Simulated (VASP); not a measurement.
**Sc2FeS4: structure and properties in VASP**

What structure and properties does LDA + U give Sc2FeS4, and how near are they to the measured ones? The steps: full relaxation (LDA + U), second relaxation, density, ELF and potential (LDA + U), band structure (LDA + U), density of states (LDA + U) and vibrations at Γ (LDA + U). The start is a cell from a database of measured crystal structures.

Calculated with VASP 6.6.1; LDA, DFT+U (Fe d 3 eV), spin-polarised from a ferromagnetic start; plane waves and PAW (Sc_sv, Fe, S).

Experimental background.

“Growth and Characterization of Iron Scandium Sulfide (FeSc2S4)” (2016, arxiv:1609.01688) reports for FeSc2S4, cubic spinel, by single crystal X-ray diffraction (travelling solvent grown single crystal, 110 K): lattice constant a (cubic lattice parameter a) 10.5097 ± 0.0002 Å.

## 1. Starting point

Before any relaxation, the start is as follows. The structure is cubic, space group Fd-3m (No. 227). The conventional cell has a = 10.525 Å, b = 10.525 Å, c = 10.525 Å, α = 90.00°, β = 90.00°, γ = 90.00°. Nearest to Sc lie 6 S at 2.55 Å. Nearest to Fe lie 4 S at 2.42 Å. Nearest to S lie 1 Fe at 2.42 Å and 3 Sc at 2.55 Å. Farther neighbours and most contacts between anions are not listed.

As a file:

```xyz
14
Lattice="0.0000 5.2625 5.2625 5.2625 0.0000 5.2625 5.2625 5.2625 0.0000" Properties=species:S:1:pos:R:3 pbc="T T T"
Sc    6.5781    6.5781    6.5781
Sc    6.5781    3.9469    3.9469
Sc    3.9469    3.9469    6.5781
Sc    3.9469    6.5781    3.9469
Fe    0.0000    0.0000    0.0000
Fe    2.6313    2.6313    2.6313
S     4.0311    4.0311    4.0311
S     9.1252    6.6623    6.6623
S     6.4939    6.4939    4.0311
S     6.6623    9.1252    6.6623
S     4.0311    6.4939    6.4939
S     9.1252    9.1252    9.1252
S     6.4939    4.0311    6.4939
S     6.6623    6.6623    9.1252
```

## 2. Full relaxation (LDA + U)

Properties are meant for the cell that this level of theory prefers, so cell and atoms are relaxed first (ISIF = 3) until forces and stress are small; EDIFFG sets the threshold. LDA, the lowest rung, knows the local density alone. A Hubbard U penalises fractional filling of the localised shell, which semilocal functionals favour.

File INCAR:

```
SYSTEM = Sc2FeS4
PREC = Accurate
ENCUT = 400
EDIFF = 1E-06
NELM = 100
ISMEAR = 0
SIGMA = 0.05
LREAL = .FALSE.
ALGO = Normal
GGA = CA
NBANDS = 79
ISPIN = 2
MAGMOM = 0 0 0 0 3 3 0 0 0 0 0 0 0 0
LDAU = .TRUE.
LDAUTYPE = 2
LDAUL = -1 2 -1
LDAUU = 0 3 0
LDAUJ = 0 0 0
LDAUPRINT = 1
LASPH = .TRUE.
LMAXMIX = 4
LORBIT = 11
LWAVE = .FALSE.
LCHARG = .FALSE.
KPAR = 8
IBRION = 2
NSW = 60
ISIF = 3
EDIFFG = -0.01
```

File POSCAR:

```
Sc2FeS4
1.0
    0.0000000000      5.2625000000      5.2625000000
    5.2625000000      0.0000000000      5.2625000000
    5.2625000000      5.2625000000      0.0000000000
Sc Fe S
4 2 8
Direct
    0.6250000000      0.6250000000      0.6250000000
    0.1250000000      0.6250000000      0.6250000000
    0.6250000000      0.6250000000      0.1250000000
    0.6250000000      0.1250000000      0.6250000000
    0.0000000000      0.0000000000      0.0000000000
    0.2500000000      0.2500000000      0.2500000000
    0.3830000000      0.3830000000      0.3830000000
    0.3990000000      0.8670000000      0.8670000000
    0.3830000000      0.3830000000      0.8510000000
    0.8670000000      0.3990000000      0.8670000000
    0.8510000000      0.3830000000      0.3830000000
    0.8670000000      0.8670000000      0.8670000000
    0.3830000000      0.8510000000      0.3830000000
    0.8670000000      0.8670000000      0.3990000000
```

File KPOINTS:

```
Automatic mesh
0
Gamma
4 4 4
0 0 0
```

PAW data sets: Sc_sv, Fe and S (LDA family, release 64).

Started as:

```
$ mpirun -np 8 vasp_std
```

The log of the run:

```text
[banner, memory and clock lines left out]
running    8 mpi-ranks, on    1 nodes
 distrk:  each k-point on    1 cores,    8 groups
 distr:  one band on    1 cores,    1 groups

 POSCAR found type information on POSCAR ScFeS
 POSCAR found :  3 types and      14 ions
|                                                                             |
|           W    W    AA    RRRRR   N    N  II  N    N   GGGG   !!!           |
|           W    W   A  A   R    R  NN   N  II  NN   N  G    G  !!!           |
|           W    W  A    A  R    R  N N  N  II  N N  N  G       !!!           |
|           W WW W  AAAAAA  RRRRR   N  N N  II  N  N N  G  GGG   !            |
|           WW  WW  A    A  R   R   N   NN  II  N   NN  G    G                |
|           W    W  A    A  R    R  N    N  II  N    N   GGGG   !!!           |
|                                                                             |
|     For optimal performance we recommend to set                             |
|       NCORE = 2 up to number-of-cores-per-socket                            |
|     NCORE specifies how many cores store one orbital (NPAR=cpu/NCORE).      |
|     This setting can greatly improve the performance of VASP for DFT.       |
|     The default, NCORE=1 might be grossly inefficient on modern             |
|     multi-core architectures or massively parallel machines. Do your        |
|     Unfortunately you need to use the default for GW and RPA                |
|     calculations (for HF NCORE is supported but not extensively tested      |
|     yet).                                                                   |
|                                                                             |

 LDA part: xc-table for (Slater(with rela. corr.)+CA(PZ))
 , standard interpolation
 POSCAR, INCAR and KPOINTS ok, starting setup
 FFT: planning ... GRIDC
 FFT: planning ... GRID_SOFT
 FFT: planning ... GRID
 WAVECAR not read
 entering main loop
       N       E                     dE             d eps       ncg     rms          rms(c)
DAV:   1     0.140137219257E+04    0.14014E+04   -0.37985E+04  2568   0.111E+03
DAV:   2     0.108182298497E+03   -0.12932E+04   -0.12511E+04  2704   0.450E+02
DAV:   3    -0.936845647571E+02   -0.20187E+03   -0.18366E+03  4164   0.183E+02
DAV:   4    -0.111187354766E+03   -0.17503E+02   -0.17110E+02  4176   0.667E+01
DAV:   5    -0.111911609631E+03   -0.72425E+00   -0.71768E+00  4264   0.154E+01    0.335E+01
DAV:   6    -0.112114272707E+03   -0.20266E+00   -0.14126E+02  3924   0.774E+01    0.818E+01
DAV:   7    -0.977195922976E+02    0.14395E+02   -0.64221E+01  3576   0.795E+01    0.165E+01
DAV:   8    -0.980862691731E+02   -0.36668E+00   -0.81836E+00  4064   0.148E+01    0.697E+00
DAV:   9    -0.978446244276E+02    0.24164E+00   -0.19163E+00  4384   0.981E+00    0.360E+00
DAV:  10    -0.981436293063E+02   -0.29900E+00   -0.16169E+00  4272   0.388E+00    0.304E+00
DAV:  11    -0.981853870908E+02   -0.41758E-01   -0.71535E-02  4040   0.242E+00    0.195E+00
DAV:  12    -0.982231550189E+02   -0.37768E-01   -0.58110E-02  4200   0.224E+00    0.883E-01
DAV:  13    -0.982470698029E+02   -0.23915E-01   -0.38569E-02  4416   0.112E+00    0.403E-01
DAV:  14    -0.982494451609E+02   -0.23754E-02   -0.58824E-03  4168   0.340E-01    0.245E-01
DAV:  15    -0.982494285800E+02    0.16581E-04   -0.74375E-04  3640   0.207E-01    0.122E-01
DAV:  16    -0.982493635531E+02    0.65027E-04   -0.24101E-04  4280   0.973E-02    0.619E-02
DAV:  17    -0.982493648933E+02   -0.13402E-05   -0.59624E-05  4176   0.794E-02    0.217E-02
DAV:  18    -0.982493688788E+02   -0.39855E-05   -0.24187E-05  3672   0.218E-02    0.105E-02
DAV:  19    -0.982493688953E+02   -0.16475E-07   -0.19469E-06  2192   0.841E-03
   1 F= -.98249369E+02 E0= -.98235777E+02  d E =-.982494E+02  mag=     7.9997
 curvature:   0.00 expect dE= 0.000E+00 dE for cont linesearch  0.000E+00
 trial: gam= 0.00000 g(F)=  0.234E+00 g(S)=  0.525E+00 ort = 0.000E+00 (trialstep = 0.100E+01)
 search vector abs. value=  0.759E+00
 bond charge predicted
       N       E                     dE             d eps       ncg     rms          rms(c)
DAV:   1    -0.102030282223E+03   -0.37809E+01   -0.10921E+02  3465   0.691E+01    0.154E+01
DAV:   2    -0.994236692485E+02    0.26066E+01   -0.12399E+01  3666   0.345E+01    0.116E+01
DAV:   3    -0.988626015020E+02    0.56107E+00   -0.29814E+00  3572   0.213E+01    0.779E+00
DAV:   4    -0.986822132804E+02    0.18039E+00   -0.16431E+00  3834   0.808E+00    0.283E+00
DAV:   5    -0.986557551314E+02    0.26458E-01   -0.24272E-01  3864   0.408E+00    0.244E+00
DAV:   6    -0.986572659722E+02   -0.15108E-02   -0.69682E-02  4072   0.155E+00    0.154E+00
DAV:   7    -0.986515643091E+02    0.57017E-02   -0.74217E-03  3978   0.436E-01    0.620E-01
DAV:   8    -0.986507660148E+02    0.79829E-03   -0.23966E-03  4249   0.278E-01    0.231E-01
DAV:   9    -0.986506545812E+02    0.11143E-03   -0.48518E-04  3984   0.151E-01    0.104E-01
DAV:  10    -0.986506488952E+02    0.56860E-05   -0.14089E-04  4073   0.480E-02    0.843E-02
DAV:  11    -0.986506483902E+02    0.50505E-06   -0.23464E-05  4096   0.223E-02    0.255E-02
DAV:  12    -0.986506453967E+02    0.29935E-05   -0.13331E-05  3849   0.323E-02    0.122E-02
DAV:  13    -0.986506455219E+02   -0.12522E-06   -0.21800E-06  2027   0.778E-03
   2 F= -.98650646E+02 E0= -.98638095E+02  d E =-.401277E+00  mag=     8.0000
[...]
3 F= -.98650797E+02 E0= -.98638270E+02  d E =-.401428E+00  mag=     8.0000
[...]
4 F= -.98777609E+02 E0= -.98765573E+02  d E =-.126813E+00  mag=     8.0000
[...]
5 F= -.98778123E+02 E0= -.98766053E+02  d E =-.127327E+00  mag=     8.0000
[...]
6 F= -.98779404E+02 E0= -.98767265E+02  d E =-.128056E-02  mag=     8.0000
 trial-energy change:   -0.001281  1 .order   -0.001264   -0.004493    0.001966
 step:   0.6943(harm=  0.6911)  dis= 0.00104  next Energy=   -98.779699 (dE=-0.158E-02)
 bond charge predicted
       N       E                     dE             d eps       ncg     rms          rms(c)
DAV:   1    -0.987821128897E+02   -0.27086E-02   -0.76073E-02  3346   0.189E+00    0.405E-01
DAV:   2    -0.987803438566E+02    0.17690E-02   -0.87179E-03  3555   0.101E+00    0.356E-01
DAV:   3    -0.987798660260E+02    0.47783E-03   -0.17992E-03  3458   0.580E-01    0.181E-01
DAV:   4    -0.987797462289E+02    0.11980E-03   -0.12095E-03  3712   0.145E-01    0.624E-02
DAV:   5    -0.987797156635E+02    0.30565E-04   -0.12355E-04  3664   0.131E-01    0.578E-02
DAV:   6    -0.987797149124E+02    0.75112E-06   -0.41234E-05  3400   0.509E-02    0.366E-02
DAV:   7    -0.987797127665E+02    0.21459E-05   -0.97947E-06  2762   0.135E-02    0.164E-02
DAV:   8    -0.987797122794E+02    0.48706E-06   -0.14093E-06  1671   0.937E-03
   7 F= -.98779712E+02 E0= -.98767595E+02  d E =-.158890E-02  mag=     8.0000
 curvature:  -0.41 expect dE=-0.269E-05 dE for cont linesearch -0.191E-05
 trial: gam= 0.00000 g(F)=  0.484E-05 g(S)=  0.166E-05 ort =-0.158E-03 (trialstep = 0.934E+00)
 search vector abs. value=  0.649E-05
 reached required accuracy - stopping structural energy minimisation
```

Run time: 5.3 min. Hardware: 8 MPI ranks of Intel Xeon Platinum 8488C (Sapphire Rapids), shared host; peak memory 3.5 GiB.

The logs omit lines about the potential files and the build; timing stands in the text.

(Part 1 of 7 ends here.)

[Lines on the potential files, build, host, timing and source positions are cut from VASP's logs without a mark.]

[Logs are printed without paths, hosts, clocks, repeated set-up lines and the standing remarks that a program may print on its own settings, such as how far it seeks lower states.]

[Hosts, paths, dates, database ids (printed as entryN), source tags and the programs' standing remarks are cut or masked in the printed files.]

[A measured line is paired with the nearest computed mode of its activity, which favours agreement.]

[In band tables of VASP the shares of atoms and orbitals are scaled to a sum of 1 inside the atoms' spheres.]
